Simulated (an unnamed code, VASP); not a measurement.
# NiS in two plane-wave programs, part 2 of 2

Wanted: the spread between two codes on one cell, functional and k mesh.

VASP 6.6.1 and the unnamed code.

So far: The structure; VASP: band structure, HSE06.

## 3. The unnamed code: band structure, HSE06

Level of this step: the unnamed code beside VASP: Kohn-Sham DFT, plane waves, HSE06 (unnamed code).

The unnamed code runs on its default PAW (the set named soft_2) files.

The same cell, functional, mesh and smearing now go to the unnamed code, which takes its cutoff from its data sets.

input.yaml

```yaml
crystal:
  lattice:
    - [3.43, 0.0, 0.0]
    - [-1.715, 2.970467135, 0.0]
    - [0.0, 0.0, 5.34]
  atoms:
    - { symbol: Ni, position: [0.0, 0.0, 0.0], spin: 1.2 }
    - { symbol: Ni, position: [0.0, 0.0, 0.5], spin: -1.2 }
    - { symbol: S, position: [0.3333333333, 0.6666666667, 0.25] }
    - { symbol: S, position: [0.6666666667, 0.3333333333, 0.75] }
hamiltonian:
  xc: { exchange: pbe, correlation: pbe, exx: { coeff: 0.25, omega: 0.2 } }
  pseudopotentials: { kind: paw }
magnetization:
  spin_polarized: true
kpoints:
  mp_grid: { grid: [5, 5, 3] }
  band_path:
    path:
      - [0.0, 0.0, 0.0]
      - [0.4, 0.0, 0.0]
      - [0.4, 0.2, 0.0]
      - [0.2, 0.2, 0.0]
      - [0.0, 0.0, 0.1]
      - [0.0, 0.0, 0.5]
      - [0.4, 0.0, 0.5]
      - [0.4, 0.2, 0.5]
      - [0.2, 0.2, 0.5]
      - [0.5, 0.0, 0.4]
      - [0.33333, 0.33333, 0.0]
      - [0.33333, 0.33333, 0.5]
    npoints: 1
scf:
  occupations: { method: gaussian, width: 0.02 }
  n_extra_bands: 11
output:
  forces: true
  stress: true
  eigenvalues: true
  write_density: true
  write_potential: true
  elf: true
  volumetric_format: npy
```

Run with:

```
dft run input.yaml --threads 4 --pin off --max-ram 9216MiB --backend cpu --events-out ev --progress --plain --runs-dir out
```

Numbers of over 12 decimals in the logs are rounded to 6 here.

Log:

```text
Warning: output.stress: scf.convergence.dr2_threshold = 1e-7 eV (the SCF's general default) is looser than the 4e-10 eV advised for a printed stress (1e-10 eV for each atom of the cell: 4). What an SCF threshold leaves in a stress goes as its square root, and in the free energy as the threshold itself, and one threshold admits the most on a small cell: [figures from the program's tests cut] Set scf.convergence.dr2_threshold to 4e-10 eV or tighter. The threshold is an SCF's pass mark: one that does not reach it within its budget of iterations ends unconverged, or closes short of it on a stop that the run arms, and scf.convergence.dr2_threshold's page says what that costs each kind of run
Warning: output.stress: scf.exx.energy_threshold = 1e-6 eV is looser than the 4e-8 eV advised for a stress under a hybrid functional (1e-8 eV for each atom of the cell: 4). Every SCF of the exchange loop can meet its threshold on dr2 while the loop round them stops early: no threshold on dr2 bounds what that leaves in the stress. Set scf.exx.energy_threshold to 4e-8 eV or tighter. The threshold is the loop's pass mark: a loop that does not reach it within its budget of cycles ends unconverged, and scf.exx.energy_threshold's page has the law
scf.n_extra_bands = 11 over 24 filled bands (N_el = 48.0): the run solves 35 bands
Engine: dft, aarch64-unknown-linux-gnu
Pseudopotentials: kind: paw
Pseudopotential: Ni, paw, valence charge 18, recommended cutoff 420 eV (normal), Ni.paw
Pseudopotential: S, paw, valence charge 6, recommended cutoff 420 eV (normal), S.paw
Functional definition: unnamed
  parameter a_1 = 0.25
  parameter omega_1 = 0.2/angstrom
  exchange = pbe_x + (-a_1)*pbe_x_sr(omega_1) + a_1*exact_x_sr(omega_1)
  correlation = pbe_c
Crystal: 4 atoms, lattice volume = 54.408 Å³
Basis set: ecut = 420 eV, 1085 PW (Γ), exchange–correlation on 48×48×72 points (8 copies of the dense FFT grid, shifted against one another)
Bands: 35, of which v1, the nominal top of the filled ones, is band 24 counted from 1 (23 counted from 0)
Symmetry: 12 space group operations
Space group: P-3m1 (ITA 164), of the structure as read, at distance tolerance 3.8e-5 Å
Magnetic group: BNS 194.269 (UNI 1499), of the structure as read, at distance tolerance 3.8e-5 Å
k-points: 12 of 75
Non-local potential: Ni, projectors of the file, l = 0: 3, l = 1: 2, l = 2: 3, l = 3: 1
Non-local potential: S, projectors of the file, l = 0: 2, l = 1: 2, l = 2: 2
PAW form: soft (Blöchl's): semilocal exchange-correlation on the pseudo side does not see the compensation charge
PAW frozen core: Ni, regenerated for the run's functional, and the local potential with it (the file was generated under x = pbe(κ = 0.804, μ = 0.219515), c = pbe(β = 0.066725))
PAW frozen core: S, regenerated for the run's functional, and the local potential with it (the file was generated under x = pbe(κ = 0.804, μ = 0.219515), c = pbe(β = 0.066725))
PAW one-centre angular grid: Ni, 590 points (default); XC on 96 Gauss nodes
PAW one-centre angular grid: S, 110 points (default); XC on 64 Gauss nodes
Initial density: superposition of atomic densities (chi_scale 0.1, normalization cell)
Starting moments: Σ|m| = 2.4 μB on 2 of 4 sites
Starting magnetic order: altermagnet, g-wave, bulk spin-momentum locking; spin-degenerate planes through Γ normal to [0 0 1], [1 -1 0], [1 2 0], [2 1 0] of the run's lattice
Initial wavefunctions: pseudopotential atomic-orbital guess
Functional: x = pbe(κ = 0.804, μ = 0.219515), c = pbe(β = 0.066725), warm-up for x = pbe(κ = 0.804, μ = 0.219515) + 0.25 (exact − pbe) at short range (hse, ω = 0.2 Å⁻¹), c = pbe(β = 0.066725)
iter 1 solved again at ethr=1.85e-2 eV; its pass at ethr=1.00e-1 eV (dr2=8.86e0 eV) is discarded
SCF iter   1: F=—  HF=-13485.422058 eV  |F-HF|=—  |Δ(HF+E_count)|=         —  Δρ=9.98e-2 (↑9.98e-2 ↓9.98e-2)  dr2=9.00e0  dr2_m=2.31e0  M=0.000 μB ∫|m|=0.790 μB  β_m=0.30  ethr=1.85e-2  ⟨swp⟩=2.1  Hψ=4308  notcnv=0
preconditioner: auto → Kerker (q_TF=auto, 2.672 Å⁻¹)  [metal: Δε(μ)=0.009 eV  Ē_g=11.788 eV  σ=0.020 eV  W_gap=0.25  n_scr=22 (ndim 8)  ℏωp=28.5 eV  f_vac=0.000  D(μ)=14.26/eV (n_scr^D=298)]
spin=Collinear: Kerker preconditioning applied to the charge; magnetization (m = ρ↑ − ρ↓) channel mixes plain (no charge-response kernel on spin).
iter 2 solved again at ethr=6.72e-4 eV; its pass at ethr=1.85e-2 eV (dr2=3.22e-1 eV) is discarded
SCF iter   2: F=—  HF=-13484.726039 eV  |F-HF|=—  |Δ(HF+E_count)|=   6.96e-1  Δρ=3.72e-2 (↑3.72e-2 ↓3.72e-2)  dr2=3.63e-1  dr2_m=4.38e-1  M=0.000 μB ∫|m|=1.215 μB  β_m=0.30  ethr=6.72e-4  ⟨swp⟩=4.0  Hψ=3721  notcnv=0  defer=11
preconditioner: auto → none  [insulator: Δε(μ)=0.046 eV  Ē_g=11.286 eV  σ=0.020 eV  W_gap=0.90  n_scr=22 (ndim 8)  ℏωp=28.5 eV  f_vac=0.000  D(μ)=2.37/eV (n_scr^D=22)]
SCF iter   3: F=—  HF=-13484.626417 eV  |F-HF|=—  |Δ(HF+E_count)|=   9.96e-2  Δρ=2.86e-2 (↑2.82e-2 ↓2.86e-2)  dr2=2.27e-1  dr2_m=3.12e-1  M=0.000 μB ∫|m|=1.132 μB  β_m=0.30  ethr=6.72e-4  ⟨swp⟩=3.5  Hψ=1999  notcnv=0  defer=3
SCF iter   4: F=—  HF=-13484.586019 eV  |F-HF|=—  |Δ(HF+E_count)|=   4.04e-2  Δρ=1.99e-2 (↑1.99e-2 ↓1.35e-2)  dr2=3.02e-2  dr2_m=1.36e-1  M=-0.002 μB ∫|m|=1.164 μB  β_m=0.30  ethr=4.73e-4  ⟨swp⟩=3.2  Hψ=1836  notcnv=0
[...]
SCF iter   9: F=-13483.429516 eV  HF=-13483.429516 eV  |F-HF|=7.75e-8  |Δ(HF+E_count)|=   1.24e-6  Δρ=1.79e-5 (↑8.32e-6 ↓1.79e-5)  dr2=1.10e-7  dr2_m=5.14e-8  M=0.000 μB ∫|m|=3.312 μB  ethr=6.75e-9  ⟨swp⟩=3.2  Hψ=1591  notcnv=0
SCF 3 stopped early in 9 iterations: F = -13483.429516 eV  dr2 = 1.10e-7
  Residual-converged pass: ⟨swp⟩=3.1  Hψ=1884  notcnv=0  max |occ|·‖R‖ = 6.3e-6 eV (tolerance 6.7e-6 eV)  dr2=1.11e-7  dr2_m=5.17e-8  dr2_onsite=5.90e-8  max |Δocc| = 0.0e0
  greatest PAW one-centre occupation: 1.003 electrons in one spin orbital (limit 2), on the Ni atom at site 1 (counted from 0), in its partial waves of l = 1
hybrid outer 2: dexx = +1.403e-2 eV, tail = 4.31e-5 eV, Δε = 3.13e-1 eV (about 6.50e-3 eV left of the loop's levels), ΔF = 1.43e-2 eV/Å (tail 3.38e-3)
Exchange kernel: α = 0.2500, screened, ω = 0.2000 Å⁻¹, Wigner–Seitz truncation, v(0) = 1115.8168 eV·Å³, q-mesh 5×5×3, nearest image of the exchange supercell L = 16.02 Å, pair-density grid 15×15×24, without the augmentation charges, whose exchange is taken in its separable form by FFT convolution over the k-point mesh (sized by the pseudopotential files, 20×20×36 at the most), smooth part of the exact exchange by density-matrix convolution
Frozen-core exchange: fock
SCF iter   1: F=—  HF=-13483.429790 eV  |F-HF|=—  |Δ(HF+E_count)|=         —  Δρ=3.87e-5 (↑3.14e-5 ↓3.87e-5)  dr2=5.44e-7  dr2_m=4.04e-7  M=0.000 μB ∫|m|=3.313 μB  β_m=0.30  ethr=4.49e-7  ⟨swp⟩=3.6  Hψ=1894  notcnv=0
preconditioner: auto → none  [insulator: Δε(μ)=2.431 eV  Ē_g=14.108 eV  σ=0.020 eV  W_gap=1.00  n_scr=22 (ndim 8)  ℏωp=28.5 eV  f_vac=0.000  D(μ)=0.00/eV (n_scr^D=0)]
SCF iter   2: F=—  HF=-13483.429791 eV  |F-HF|=—  |Δ(HF+E_count)|=   9.63e-7  Δρ=3.11e-5 (↑3.11e-5 ↓2.74e-5)  dr2=1.26e-7  dr2_m=3.59e-7  M=0.000 μB ∫|m|=3.313 μB  β_m=0.51  ethr=9.58e-10  ⟨swp⟩=4.1  Hψ=2322  notcnv=0
SCF iter   3: F=—  HF=-13483.429791 eV  |F-HF|=—  |Δ(HF+E_count)|=   2.25e-7  Δρ=2.28e-5 (↑9.07e-6 ↓2.28e-5)  dr2=2.08e-7  dr2_m=1.00e-7  M=0.000 μB ∫|m|=3.313 μB  β_m=0.60  ethr=2.48e-10  ⟨swp⟩=3.9  Hψ=1797  notcnv=0
SCF iter   4: F=—  HF=-13483.429791 eV  |F-HF|=—  |Δ(HF+E_count)|=   1.23e-7  Δρ=2.13e-5 (↑2.13e-5 ↓1.09e-5)  dr2=6.21e-7  dr2_m=2.21e-8  M=0.000 μB ∫|m|=3.313 μB  β_m=0.46  ethr=2.48e-10  ⟨swp⟩=3.8  Hψ=1986  notcnv=0
SCF iter   5: F=—  HF=-13483.429791 eV  |F-HF|=—  |Δ(HF+E_count)|=   1.22e-7  Δρ=2.69e-6 (↑2.22e-6 ↓2.69e-6)  dr2=9.08e-9  dr2_m=1.01e-9  M=0.000 μB ∫|m|=3.313 μB  β_m=0.46  ethr=2.48e-10  ⟨swp⟩=3.1  Hψ=1655  notcnv=0
SCF iter   6: F=—  HF=-13483.429791 eV  |F-HF|=—  |Δ(HF+E_count)|=  3.27e-10  Δρ=8.16e-7 (↑8.04e-7 ↓8.16e-7)  dr2=7.05e-10  dr2_m=1.45e-10  M=0.000 μB ∫|m|=3.313 μB  β_m=0.54  ethr=1.62e-11  ⟨swp⟩=3.8  Hψ=1858  notcnv=0  defer=1
SCF iter   7: F=-13483.429791 eV  HF=-13483.429791 eV  |F-HF|=9.09e-12  |Δ(HF+E_count)|=  2.55e-11  Δρ=4.40e-7 (↑4.40e-7 ↓2.86e-7)  dr2=2.91e-11  dr2_m=5.48e-11  M=0.000 μB ∫|m|=3.313 μB  ethr=1.69e-12 (applied; sched 1.31e-12)  ⟨swp⟩=3.7  Hψ=1696  notcnv=0  defer=2
SCF 4 converged in 7 iterations: F = -13483.429791 eV  dr2 = 2.91e-11
  Residual-converged pass: ⟨swp⟩=3.0  Hψ=1867  notcnv=0  max |occ|·‖R‖ = 2.6e-7 eV (tolerance 2.7e-7 eV)  dr2=3.00e-11  dr2_m=5.47e-11  dr2_onsite=3.59e-11  max |Δocc| = 0.0e0
hybrid outer 3: dexx = +1.032e-6 eV, tail = 5.12e-8 eV, Δε = 3.48e-3 eV (about 1.79e-4 eV left of the loop's levels), ΔF = 6.52e-4 eV/Å (tail 3.84e-4)
NSCF: frozen V_eff on 12 k-points
this state was not tested for a lower state beside it, because the functional holds exact exchange (a hybrid, or Hartree-Fock), whose exchange loop this test does not read (fock_operator); the stability check (scf.self_checks: high) cannot read this state: a pseudopotential is PAW: the check reads norm-conserving sets alone
hybrid SCF converged: 3 outer / 22 inner (+19 warm-up), last move |dexx| = 1.03e-6 eV, tail = 5.12e-8 eV
Magnetization: 0.0000 μB (24.0000 up, 24.0000 down)
Absolute magnetization: 3.3151 μB (∫|ρ↑−ρ↓|, with the PAW one-centre terms)
Spin contamination: 1.7560 ħ² per cell (⟨S²⟩ above its minimum at these occupations)
Per-site moments (μB) at R_I (Å): [(1.415938, 0.985164), (-1.415932, 0.985164), (-2.6425695719245506e-6, 0.985164), (-2.6425695716966644e-6, 0.985164)]
Free energy (F): -13483.429791 eV
Frozen-core exchange: fock
Harris-Foulkes:  -13483.429791 eV  (|F-HF|=9.09e-12)
Internal energy: -13483.429791 eV  (E = F + TS)
E sigma→0 (E₀):  -13483.429791 eV
Fermi energy:    13.128513 eV
--- Per-component energies (eV) ---
  E_band       = -856.824026
  E_kinetic    = 776.142156
  E_local      = -8968.271627  (includes V_loc(G=0)·N_el)
  E_nonlocal   = 1345.843850
  E_hartree    = 3802.138011
  E_xc         = -291.713246
  E_vxc        = -314.074922  (∫ρ·V_xc dr)
  E_exx        = -217.895151  (= α·E_x^exact, valence–valence)
  E_paw        = -4324.112426  (= ΣΔE_a)
  E_vpaw       = -864.949998  (= ΣTr[D̂ρ^β])
  E_aug_tail   = 0.000953  (compensation charges beyond the density's cutoff)
  E_ewald      = -5604.942892
  E_core_change = -0.619421  (= ΣΔE_core)
  E_smearing   = -0.000000  (= −TS)
  E_closure    = -0.000000  (closes the sum)
  Σ components = -13483.429791   (vs F -13483.429791, Δ=-1.82e-12)
--- Forces (eV/Å), atoms counted from 1 ---
  atom   1  Ni     0.00000000     0.00000000     0.00000000
  atom   2  Ni     0.00000000     0.00000000     0.00000000
  atom   3  S      0.00000000     0.00000000     0.00001002
  atom   4  S      0.00000000    -0.00000000    -0.00001002
  max |Σ_I F_I| component: 2.78e-17 eV/Å
--- Stress (GPa, compression-positive) ---
        7.626029       0.000000       0.000000
        0.000000       7.626029       0.000000
        0.000000       0.000000       9.808924
  P = ⅓ Tr σ = 8.3537 GPa (83.537 kbar)
--- Band table (eV; the first three rows and the last of 24) ---
  k-point 0 ↑: bands = [... 20 lower, 10.2089, 11.0948, 11.0948, 11.8357, 15.2771, 15.2771, 17.1164, 18.0126, ... 7 higher]
  k-point 1 ↑: bands = [... 20 lower, 9.5855, 10.1921, 11.9127, 11.9127, 15.2203, 15.2203, 17.9438, 19.0455, ... 7 higher]
  k-point 2 ↑: bands = [... 20 lower, 9.8330, 9.8981, 10.7073, 11.8077, 14.8611, 15.3086, 18.4217, 19.6486, ... 7 higher]
  k-point 11 ↓: bands = [... 20 lower, 9.0722, 9.3165, 10.2802, 10.7420, 14.6537, 15.3448, 17.8456, 19.5116, ... 7 higher]
```

The job ended after 67 s (4 threads of Arm Neoverse V2, shared host; peak memory 0.98 GiB).

The column dr2 measures how far the density is from self-consistency, as an energy; F and HF (Harris–Foulkes) agree once it is small.

## 4. Differences

Known differences besides the PAW data sets themselves: exact exchange at q = 0 is treated differently, which shows on coarse meshes; VASP keeps PBE cores, the unnamed code makes them for the functional; the data sets hold 48 valence electrons in the unnamed code (default PAW (the set named soft_2) files) and 32 in VASP; the cutoff is 420 eV in the unnamed code and 400 eV in VASP; VASP takes a coarser grid for exact exchange (PRECFOCK = Fast); site moments are counted in spheres of each program's own size. Total energies have different zeros and are not compared.

Compared:

```csv
quantity,unnamed code,VASP,difference
moment on Ni1 (μB),1.42,1.35,+0.06
moment on Ni2 (μB),-1.42,-1.35,-0.06
```

## 5. What came out

| Property | Result |
| --- | --- |
| difference in moment on Ni1 (band structure, HSE06) | 0.065 μB |

In words: The difference in moment on Ni1 is 0.065 μB (band structure, HSE06). Differences of this kind measure data sets and numerical settings, not the functional's error against experiment.

[Lines on the potential files, build, host, timing and source positions are cut from VASP's logs without a mark.]

[Logs are printed without paths, hosts, clocks, repeated set-up lines and the standing remarks that a program may print on its own settings, such as how far it seeks lower states.]

[Hosts, paths, dates, database ids (printed as entryN), source tags and the programs' standing remarks are cut or masked in the printed files.]
